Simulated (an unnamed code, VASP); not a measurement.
# GdS (Fm-3m) in two plane-wave programs, part 2 of 2

Wanted: the spread between two codes on one cell, functional and k mesh. The cell is taken from a series of runs on this material, whose earlier steps may have relaxed, scaled, displaced or heated it; both programs get it as it stands.

VASP 6.6.1 and the unnamed code.

So far: Set-up; the unnamed code: relaxation of cell and atoms, PBEsol.

**3. VASP: relaxation of cell and atoms, PBEsol**

Level of this step: VASP Kohn-Sham DFT of a periodic cell, PBEsol, VASP PAW PBE potentials, recommended, spin-polarised from a ferromagnetic start (one magnetic atom a cell); plane waves and PAW (Gd, S) (VASP).

The same cell, functional, mesh and smearing now go to VASP, with its own data sets.

Lines of VASP's logs that name or quote its potential files are left out.

The input, INCAR:

```
SYSTEM = GdS
PREC = Accurate ; ENCUT = 600
EDIFF = 1E-6 ; ISMEAR = -1
SIGMA = 0.05 ; LREAL = .FALSE.
LASPH = .TRUE. ; NELM = 150
ALGO = Normal ; ISIF = 3
LWAVE = .FALSE. ; LCHARG = .FALSE.
ISPIN = 2 ; MAGMOM = 7 0
LORBIT = 11 ; LMAXMIX = 6
GGA = PS ; IBRION = 2
NSW = 80 ; EDIFFG = -0.01
```

The input, POSCAR:

```
GdS
1.0
    0.0000000000      2.7955984000      2.7955984000
    2.7955984000      0.0000000000      2.7955984000
    2.7955984000      2.7955984000      0.0000000000
Gd S
1 1
Direct
    0.0000000000      0.0000000000      0.0000000000
    0.5000000000      0.5000000000      0.5000000000
```

The input, KPOINTS:

```
Automatic mesh
0
G
  12 12 12
  0 0 0
```

Potentials, in the order of the species: Gd and S (PBE family, release 64).

Run with:

```bash
mpirun -np 1 vasp_std > vasp.out
```

Numbers of over 12 decimals in the logs are rounded to 6 here.

The log of the run:

```text
[banner, memory and clock lines left out]
POSCAR found type information on POSCAR GdS
 POSCAR found :  2 types and       2 ions
|                                                                             |
|                                                                             |
|     You enforced a specific xc type in the INCAR file but a different       |
|     [... a line on the potential file left out ...]
|     I HOPE YOU KNOW WHAT YOU ARE DOING!                                     |
|                                                                             |

 LDA part: xc-table for (Slater+PW92), standard interpolation
 POSCAR, INCAR and KPOINTS ok, starting setup
 FFT: planning ... GRIDC
 FFT: planning ... GRID_SOFT
 FFT: planning ... GRID
 WAVECAR not read
 entering main loop
N       E                     dE             d eps       ncg     rms          rms(c)
DAV:   1     0.151682531699E+03    0.15168E+03   -0.95514E+03  7528   0.653E+03
DAV:   2     0.100053356950E+02   -0.14168E+03   -0.12538E+03  7636   0.423E+02
DAV:   3    -0.162356083293E+02   -0.26241E+02   -0.25425E+02  8832   0.151E+02
DAV:   4    -0.186687713723E+02   -0.24332E+01   -0.24111E+01 10900   0.354E+01
DAV:   5    -0.187971958897E+02   -0.12842E+00   -0.12783E+00 10212   0.913E+00    0.382E+01
DAV:   6    -0.230628773039E+02   -0.42657E+01   -0.19403E+01  8328   0.149E+02    0.783E+01
DAV:   7    -0.209121993343E+02    0.21507E+01   -0.22517E+00  8688   0.492E+01    0.414E+01
DAV:   8    -0.209499500993E+02   -0.37751E-01   -0.52751E-01 10144   0.208E+01    0.252E+01
DAV:   9    -0.207553780430E+02    0.19457E+00   -0.13305E+00  7632   0.454E+01    0.622E+00
DAV:  10    -0.208153107479E+02   -0.59933E-01   -0.25314E-01  9932   0.137E+01    0.122E+01
DAV:  11    -0.208098834968E+02    0.54273E-02   -0.23652E-02 10588   0.249E+00    0.977E+00
DAV:  12    -0.207958993153E+02    0.13984E-01   -0.10499E-02  8300   0.423E+00    0.663E+00
DAV:  13    -0.207821015543E+02    0.13798E-01   -0.12725E-01  7996   0.157E+01    0.275E+00
DAV:  14    -0.207813933089E+02    0.70825E-03   -0.17991E-02 10308   0.499E+00    0.477E-01
DAV:  15    -0.207815879257E+02   -0.19462E-03   -0.22535E-03 10072   0.433E-01    0.317E-01
DAV:  16    -0.207815422334E+02    0.45692E-04   -0.24989E-04  9952   0.560E-01    0.171E-01
DAV:  17    -0.207815403973E+02    0.18361E-05   -0.82074E-05 10844   0.326E-01    0.698E-02
DAV:  18    -0.207815483012E+02   -0.79039E-05   -0.32982E-05 10844   0.105E-01    0.104E-01
DAV:  19    -0.207815468243E+02    0.14769E-05   -0.23114E-05  9396   0.165E-01    0.404E-02
DAV:  20    -0.207815469224E+02   -0.98100E-07   -0.46536E-07  4276   0.245E-02
   1 F= -.20781547E+02 E0= -.20774323E+02  d E =-.207815E+02  mag=     6.8095
       N       E                     dE             d eps       ncg     rms          rms(c)
DAV:   1    -0.229125772425E+02   -0.21310E+01   -0.19512E+01  7796   0.152E+02    0.225E+01
DAV:   2    -0.214626195530E+02    0.14500E+01   -0.24284E+01  7276   0.151E+02    0.250E+01
DAV:   3    -0.208006322339E+02    0.66199E+00   -0.74919E+00  7112   0.106E+02    0.199E+01
DAV:   4    -0.207972775045E+02    0.33547E-02   -0.46823E-01 10832   0.155E+01    0.140E+01
DAV:   5    -0.208003361488E+02   -0.30586E-02   -0.47563E-02 10424   0.387E+00    0.111E+01
DAV:   6    -0.207845993195E+02    0.15737E-01   -0.40164E-02  9160   0.780E+00    0.702E+00
DAV:   7    -0.207840213973E+02    0.57792E-03   -0.92594E-02  9464   0.122E+01    0.375E+00
DAV:   8    -0.207872487865E+02   -0.32274E-02   -0.11683E-02 10272   0.326E+00    0.250E+00
DAV:   9    -0.207879209736E+02   -0.67219E-03   -0.48025E-03 10884   0.891E-01    0.254E+00
DAV:  10    -0.207880287075E+02   -0.10773E-03   -0.16757E-02 10064   0.516E+00    0.108E+00
DAV:  11    -0.207884336670E+02   -0.40496E-03   -0.22319E-03  9828   0.418E-01    0.412E-01
DAV:  12    -0.207884735351E+02   -0.39868E-04   -0.32307E-04 10096   0.443E-01    0.254E-01
DAV:  13    -0.207884778370E+02   -0.43018E-05   -0.13541E-04 10388   0.376E-01    0.233E-01
DAV:  14    -0.207884792502E+02   -0.14132E-05   -0.12934E-05 10596   0.703E-02    0.266E-01
DAV:  15    -0.207884751300E+02    0.41202E-05   -0.25237E-05  8760   0.214E-01    0.692E-02
DAV:  16    -0.207884747976E+02    0.33244E-06   -0.16078E-06  5068   0.480E-02
   2 F= -.20788475E+02 E0= -.20782227E+02  d E =-.692788E-02  mag=     6.8142
       N       E                     dE             d eps       ncg     rms          rms(c)
DAV:   1    -0.214511326021E+02   -0.66266E+00   -0.43244E+00  7420   0.647E+01    0.360E+01
DAV:   2    -0.218105409804E+02   -0.35941E+00   -0.20252E+01  7328   0.166E+02    0.495E+01
DAV:   3    -0.210059750722E+02    0.80457E+00   -0.18498E+00  7796   0.459E+01    0.147E+01
DAV:   4    -0.208205182305E+02    0.18546E+00   -0.53462E-01  8312   0.274E+01    0.516E+00
DAV:   5    -0.207950123532E+02    0.25506E-01   -0.18710E-01 10908   0.147E+01    0.437E+00
DAV:   6    -0.207994697678E+02   -0.44574E-02   -0.36899E-02 10616   0.202E+00    0.674E+00
DAV:   7    -0.207976299584E+02    0.18398E-02   -0.40488E-03  9476   0.258E+00    0.628E+00
DAV:   8    -0.207968738116E+02    0.75615E-03   -0.19468E-03 10280   0.165E+00    0.101E+01
DAV:   9    -0.207969767253E+02   -0.10291E-03   -0.15263E-03  9728   0.788E-01    0.545E+00
DAV:  10    -0.207973748993E+02   -0.39817E-03   -0.35914E-03  9412   0.770E-01    0.339E+00
DAV:  11    -0.207972857458E+02    0.89153E-04   -0.69733E-04 10276   0.236E-01    0.359E+00
DAV:  12    -0.207971292798E+02    0.15647E-03   -0.27185E-04 10212   0.490E-01    0.234E+00
DAV:  13    -0.207968905872E+02    0.23869E-03   -0.87137E-04  7304   0.125E+00    0.604E-01
DAV:  14    -0.207968886275E+02    0.19598E-05   -0.21240E-04 10976   0.466E-01    0.282E-01
DAV:  15    -0.207968908269E+02   -0.21995E-05   -0.25685E-05  8712   0.265E-02    0.302E-01
DAV:  16    -0.207968887644E+02    0.20625E-05   -0.88945E-06  7248   0.144E-01    0.244E-01
DAV:  17    -0.207968876682E+02    0.10962E-05   -0.25748E-06  6348   0.201E-02    0.651E-02
DAV:  18    -0.207968878741E+02   -0.20595E-06   -0.12600E-06  4452   0.144E-02
   3 F= -.20796888E+02 E0= -.20790277E+02  d E =-.153410E-01  mag=     6.8127
[... lines that VASP prints between these steps are left out, but for these:]
 reached required accuracy - stopping structural energy minimisation
```

From OUTCAR (step 3):

```text
 ion  position               nearest neighbor table
   1  0.000  0.000  0.000-   2 2.80   2 2.80   2 2.80   2 2.80   2 2.80   2 2.80
   2  0.500  0.500  0.500-   1 2.80   1 2.80   1 2.80   1 2.80   1 2.80   1 2.80

The overall configuration has the point symmetry O_h .

----------------------------------------------------------------------------------------

  volume of cell :      43.6973

  direct lattice vectors                    reciprocal lattice vectors
     0.000000000  2.795598400  2.795598400    -0.178852585  0.178852585  0.178852585
     2.795598400  0.000000000  2.795598400     0.178852585 -0.178852585  0.178852585
     2.795598400  2.795598400  0.000000000     0.178852585  0.178852585 -0.178852585

 Following reciprocal coordinates:
            Coordinates               Weight
  0.000000  0.000000  0.000000      1.000000
  0.083333  0.000000  0.000000      8.000000
  0.166667  0.000000  0.000000      8.000000
  0.250000  0.000000  0.000000      8.000000
  0.333333  0.000000  0.000000      8.000000
  0.416667  0.000000  0.000000      8.000000
  0.500000  0.000000  0.000000      4.000000
  0.083333  0.083333  0.000000      6.000000
  0.166667  0.083333  0.000000     24.000000
  0.250000  0.083333  0.000000     24.000000
  0.333333  0.083333  0.000000     24.000000
  0.416667  0.083333  0.000000     24.000000
  0.500000  0.083333  0.000000     24.000000
 -0.416667  0.083333  0.000000     24.000000
 -0.333333  0.083333  0.000000     24.000000
 -0.250000  0.083333  0.000000     24.000000
[...]
13       6.7771      0.00000
     14       6.8284      0.00000
     15       6.8969      0.00000
     16       8.2523      0.00000
     17       8.8655      0.00000
     18       9.8108      0.00000
     19      10.5833      0.00000
     20      11.3703      0.00000

 k-point    16 :      -0.2500    0.0833    0.0000
  band No.  band energies     occupation
      1     -36.0105      1.00000
      2     -14.7510      1.00000
      3     -14.3378      1.00000
      4     -14.2841      1.00000
      5      -7.6309      1.00000
      6       0.5324      1.00000
      7       1.5747      1.00000
      8       1.9278      1.00000
      9       6.1571      0.46712
     10       6.6001      0.00012
     11       6.6355      0.00006
     12       6.7932      0.00000
     13       6.8001      0.00000
     14       6.8220      0.00000
     15       6.8971      0.00000
     16       7.8633      0.00000
     17       8.0912      0.00000
     18       8.9770      0.00000
     19       9.6525      0.00000
     20      11.0297      0.00000

 k-point    17 :      -0.1667    0.0833    0.0000
  band No.  band energies     occupation
      1     -36.0196      1.00000
      2     -14.5671      1.00000
      3     -14.3194      1.00000
      4     -14.2719      1.00000
      5      -7.9989      1.00000
      6       1.2393      1.00000
      7       1.9327      1.00000
      8       2.3368      1.00000
      9       6.1075      0.70272
     10       6.5887      0.00016
     11       6.6464      0.00005
     12       6.8108      0.00000
     13       6.8256      0.00000
     14       6.8434      0.00000
     15       6.9034      0.00000
     16       7.5023      0.00000
     17       7.6439      0.00000
     18       8.1836      0.00000
     19       8.6001      0.00000
     20      10.1496      0.00000

 k-point    18 :      -0.0833    0.0833    0.0000
  band No.  band energies     occupation
      1     -36.0271      1.00000
      2     -14.4086      1.00000
      3     -14.2945      1.00000
      4     -14.2665      1.00000
      5      -8.3041      1.00000
      6       1.9571      1.00000
      7       2.3314      1.00000
      8       2.6324      1.00000
      9       6.1757      0.37679
     10       6.5842      0.00017
     11       6.6480      0.00005
     12       6.7830      0.00000
     13       6.8690      0.00000
     14       6.9016      0.00000
     15       6.9411      0.00000
     16       7.1416      0.00000
     17       7.5137      0.00000
     18       7.5644      0.00000
     19       7.9552      0.00000
     20       9.0185      0.00000

 [... further k-points ...]

------------------------ aborting loop because EDIFF is reached ----------------------------------------

  FORCE on cell =-STRESS in cart. coord.  units (eV):
  Direction    XX          YY          ZZ          XY          YZ          ZX
  --------------------------------------------------------------------------------------
  augment    15.59888    15.59888    15.59888    -0.00000    -0.00000    -0.00000
  -------------------------------------------------------------------------------------
  Total       -0.0014077     -0.0014077     -0.0014077     -0.0000000      0.0000000      0.0000000
  in kB       -0.0534980     -0.0534980     -0.0534980     -0.0000000      0.0000000      0.0000000
  external PRESSURE =      -0.0534980 kB  Pullay stress =       0.0000000 kB

 VOLUME and BASIS-vectors are now :
 -----------------------------------------------------------------------------
  energy-cutoff  :      600.00
  volume of cell :       42.16
      direct lattice vectors                 reciprocal lattice vectors
     0.000000000  2.762402036  2.762402036    -0.181001894  0.181001894  0.181001894
     2.762402036  0.000000000  2.762402036     0.181001894 -0.181001894  0.181001894
     2.762402036  2.762402036  0.000000000     0.181001894  0.181001894 -0.181001894

 POSITION                                       TOTAL-FORCE (eV/Angst)
 -----------------------------------------------------------------------------------
      0.00000      0.00000      0.00000         0.000000     -0.000000      0.000000
      2.76240      2.76240      2.76240        -0.000000      0.000000     -0.000000
 -----------------------------------------------------------------------------------
    total drift:                                0.000000     -0.000000     -0.000000

  FREE ENERGIE OF THE ION-ELECTRON SYSTEM (eV)
  ---------------------------------------------------
  free  energy   TOTEN  =       -20.7968878741 eV

  energy  without entropy=      -20.7836655867  energy(sigma->0) =      -20.79027673

 reached required accuracy - stopping structural energy minimisation

 total charge
# of ion       s       p       d       f       tot
--------------------------------------------------
    1        2.015   5.598   0.559   7.094  15.266
    2        1.310   2.445   0.000   0.000   3.756
--------------------------------------------------
tot          3.325   8.043   0.559   7.094  19.022

 magnetization (x)
# of ion       s       p       d       f       tot
--------------------------------------------------
    1       -0.006  -0.071   0.048   6.686   6.657
    2       -0.004  -0.023   0.000   0.000  -0.028
--------------------------------------------------
tot         -0.010  -0.094   0.048   6.686   6.629

[... 6 further parts left out ...]
```

CONTCAR:

```
GdS
   1.00000000000000
     0.0000000000000000    2.7624020356229573    2.7624020356229573
     2.7624020356229573    0.0000000000000000    2.7624020356229573
     2.7624020356229573    2.7624020356229573    0.0000000000000000
  Gd              S
     1     1
Direct
     0.0000000000000000    0.0000000000000000    0.0000000000000000
     0.5000000000000000    0.5000000000000000    0.5000000000000000
```

Without U or exact exchange, f electrons of an open shell come out too delocalised.

**4. Comparison**

Known differences besides the potentials themselves: the cutoff is 420 eV in the unnamed code and 600 eV in VASP; the unnamed code makes its cores anew for this functional, VASP keeps those of its PBE data sets; the unnamed code adds a Pulay correction to the stress that steers its cell, VASP none; site moments are counted in spheres of each program's own size. Total energies have different zeros and are not compared.

Compared:

| quantity | unnamed code | VASP | difference |
| --- | --- | --- | --- |
| volume (Å³) | 42.13 | 42.16 | -0.06 % |
| edge a after relaxation, in the typed setting (Å) | 3.906 | 3.907 | -0.02 % |
| total moment (μB) | 6.81 | 6.81 | 0.00 |
| moment on Gd1 (μB) | 6.77 | 6.66 | +0.11 |

**5. Summary of results**

```
difference in volume (relaxation of cell and atoms, PBEsol) : -0.059 %
```

**Reading.** The difference in volume is -0.059 % (relaxation of cell and atoms, PBEsol), within the 1.2 % picked in this series as the mark of a large difference, as far as the stopping tolerances let one tell. Such differences can come from data sets, numerical settings and the points named under the comparisons, not from the functional's error against experiment.

[Lines on the potential files, build, host, timing and source positions are cut from VASP's logs without a mark.]

[Logs are printed without paths, hosts, clocks, repeated set-up lines and the standing remarks that a program may print on its own settings, such as how far it seeks lower states.]

[Hosts, paths, dates, database ids (printed as entryN), source tags and the programs' standing remarks are cut or masked in the printed files.]

[VASP runs that did not converge can be left out without a line of their own.]
